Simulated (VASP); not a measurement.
# SrWO4 (I4_1/a) in VASP: notebook, part 2 of 2

VASP 6.6.1. The steps go on from the part before.

### 4 Single point, PBEsol

This run uses another cell than the first one, of 14.41 Å³/atom.

INCAR reads:

```
SYSTEM = SrWO4
  PREC = Accurate
  ENCUT = 600
  EDIFF = 1E-6
  ISMEAR = -1
  SIGMA = 0.05
  LREAL = .FALSE.
  LASPH = .TRUE.
  NELM = 120
  ALGO = Normal
  ISIF = 2
  LWAVE = .FALSE.
  LCHARG = .TRUE.
  GGA = PS
  LELF = .TRUE.
  LVHAR = .TRUE.
  NBANDS = 60
  GGA_COMPAT = .FALSE.
```

KPOINTS reads:

```
Automatic mesh
0
G
  7 7 7
  0 0 0
```

POSCAR reads:

```
SrWO4
1.0
   -2.7026131205      2.7026131205      5.9184054456
    2.7026131205     -2.7026131205      5.9184054456
    2.7026131205      2.7026131205     -5.9184054456
W Sr O
2 2 8
Direct
    0.5000000000      0.5000000000      0.0000000000
    0.2500000000      0.7500000000      0.5000000000
    0.0000000000      0.0000000000      0.0000000000
    0.7500000000      0.2500000000      0.5000000000
    0.3100423168      0.4308333626      0.4078791447
    0.1808333626      0.2729542179      0.6207910458
    0.6521631721      0.5600423168      0.3792089542
    0.0229542179      0.9021631721      0.5921208553
    0.7270457821      0.3478368279      0.9078791447
    0.0978368279      0.6899576832      0.1207910458
    0.5691666374      0.9770457821      0.8792089542
    0.4399576832      0.8191666374      0.0921208553
```

Potentials or basis: VASP PAW PBE potentials, release 64 (W_sv, Sr_sv, O).

On the command line:

```bash
$ cat potpaw_PBE.64/W_sv/POTCAR potpaw_PBE.64/Sr_sv/POTCAR potpaw_PBE.64/O/POTCAR > POTCAR
$ mpirun -np 1 vasp_std > vasp.out
```

OUTCAR:

```text
SYSTEM = SrWO4
   PREC = Accurate
   ENCUT = 600
   EDIFF = 1E-6
   ISMEAR = -1
   LREAL = .FALSE.
   LASPH = .TRUE.
   NELM = 120
   ISIF = 2
   GGA = PS

 ion  position               nearest neighbor table
   1  0.500  0.500  0.000-   6 1.79   7 1.79   9 1.79  12 1.79   3 3.82   3 3.82   3 3.82   3 3.82
                             4 4.01   4 4.01   4 4.01   4 4.01
   2  0.250  0.750  0.500-   5 1.79   8 1.79  10 1.79  11 1.79   4 3.82   4 3.82   4 3.82   4 3.82
                             3 4.01   3 4.01   3 4.01   3 4.01
   3  0.000  0.000  0.000-  11 2.55   8 2.55  10 2.55   5 2.55   6 2.59   9 2.59  12 2.59   7 2.59
[... 1750 lines left out ...]
  energy-cutoff  :      600.00
  volume of cell :      172.91
      direct lattice vectors                 reciprocal lattice vectors
    -2.702613121  2.702613121  5.918405446     0.000000000  0.185006132  0.084482215
     2.702613121 -2.702613121  5.918405446     0.185006132  0.000000000  0.084482215
     2.702613121  2.702613121 -5.918405446     0.185006132  0.185006132  0.000000000

 POSITION                                       TOTAL-FORCE (eV/Angst)
 -----------------------------------------------------------------------------------
      0.00000      0.00000      5.91841         0.000000      0.000000      0.000000
      2.70261      0.00000      2.95920        -0.000000      0.000000     -0.000000
      0.00000      0.00000      0.00000         0.000000      0.000000     -0.000000
      0.00000      2.70261      2.95920        -0.000000      0.000000     -0.000000
      1.42879      0.77589      1.97081        -0.276752      0.173188     -0.220309
      1.92673      1.42879     -0.98839        -0.173188     -0.276752     -0.220309
      0.77589      1.27382      4.93001         0.173188      0.276752     -0.220309
      3.97644     -0.77589      1.97081         0.276752     -0.173188     -0.220309
      1.42879      3.47850      0.98839        -0.276752      0.173188      0.220309
      1.92673     -1.27382      3.94760        -0.173188     -0.276752      0.220309
      3.47850      1.27382      3.94760         0.173188      0.276752      0.220309
      1.27382     -0.77589      6.90680         0.276752     -0.173188      0.220309
 -----------------------------------------------------------------------------------
    total drift:                               -0.000000     -0.000000      0.000000

  FREE ENERGIE OF THE ION-ELECTRON SYSTEM (eV)
  ---------------------------------------------------
  free  energy   TOTEN  =      -104.9160805400 eV

  energy  without entropy=     -104.9160805400  energy(sigma->0) =     -104.91608054
```

OSZICAR:

```text
N       E                     dE             d eps       ncg     rms          rms(c)
DAV:   1     0.100208649763E+04    0.10021E+04   -0.58140E+04  6280   0.181E+03
DAV:   2    -0.415527035209E+02   -0.10436E+04   -0.10016E+04  7444   0.470E+02
DAV:   3    -0.122691982268E+03   -0.81139E+02   -0.80564E+02  7772   0.134E+02
DAV:   4    -0.125185849609E+03   -0.24939E+01   -0.24872E+01  8936   0.216E+01
DAV:   5    -0.125269066689E+03   -0.83217E-01   -0.83178E-01  9128   0.330E+00    0.807E+01
DAV:   6    -0.105827546150E+03    0.19442E+02   -0.10772E+02  8528   0.516E+01    0.255E+01
DAV:   7    -0.105374333822E+03    0.45321E+00   -0.19918E+01  7148   0.210E+01    0.243E+01
DAV:   8    -0.104960446649E+03    0.41389E+00   -0.22285E+00  7524   0.982E+00    0.552E+00
DAV:   9    -0.104912629709E+03    0.47817E-01   -0.24369E-01  7740   0.279E+00    0.807E-01
DAV:  10    -0.104915236188E+03   -0.26065E-02   -0.47001E-02  8640   0.884E-01    0.439E-01
DAV:  11    -0.104915779809E+03   -0.54362E-03   -0.48492E-03  7540   0.301E-01    0.105E-01
DAV:  12    -0.104916042645E+03   -0.26284E-03   -0.43881E-04  9216   0.865E-02    0.622E-02
DAV:  13    -0.104916076907E+03   -0.34262E-04   -0.59617E-05  7708   0.326E-02    0.140E-02
DAV:  14    -0.104916078681E+03   -0.17745E-05   -0.35997E-06  7072   0.916E-03    0.861E-03
DAV:  15    -0.104916080548E+03   -0.18667E-05   -0.32345E-06  5644   0.755E-03    0.195E-03
DAV:  16    -0.104916080540E+03    0.78926E-08   -0.20911E-07  3816   0.227E-03
   1 F= -.10491608E+03 E0= -.10491608E+03  d E =-.518707E-12
```

Wall time 10 min (1 thread of Intel Xeon 6975P-C (Granite Rapids), shared host); peak memory 0.79 GiB.

What came out:

- Free energy: -104.9161 eV
- Pressure: 1.8 GPa
- Largest force: 0.394 eV/Å
- Band gap on the k mesh: 4.43 eV

Forces on the atoms (eV/Å):
```
W    0.000  0.000  0.000
W    0.000  0.000  0.000
Sr   0.000  0.000  0.000
Sr   0.000  0.000  0.000
O   -0.277  0.173 -0.220
O   -0.173 -0.277 -0.220
O    0.173  0.277 -0.220
O    0.277 -0.173 -0.220
O   -0.277  0.173  0.220
O   -0.173 -0.277  0.220
O    0.173  0.277  0.220
O    0.277 -0.173  0.220
```

Caveat: the PAW data sets were made with another functional, which shifts forces and pressure a little; spin-orbit coupling is left out, which moves the levels of the heavy elements. A k mesh can miss the band edges.
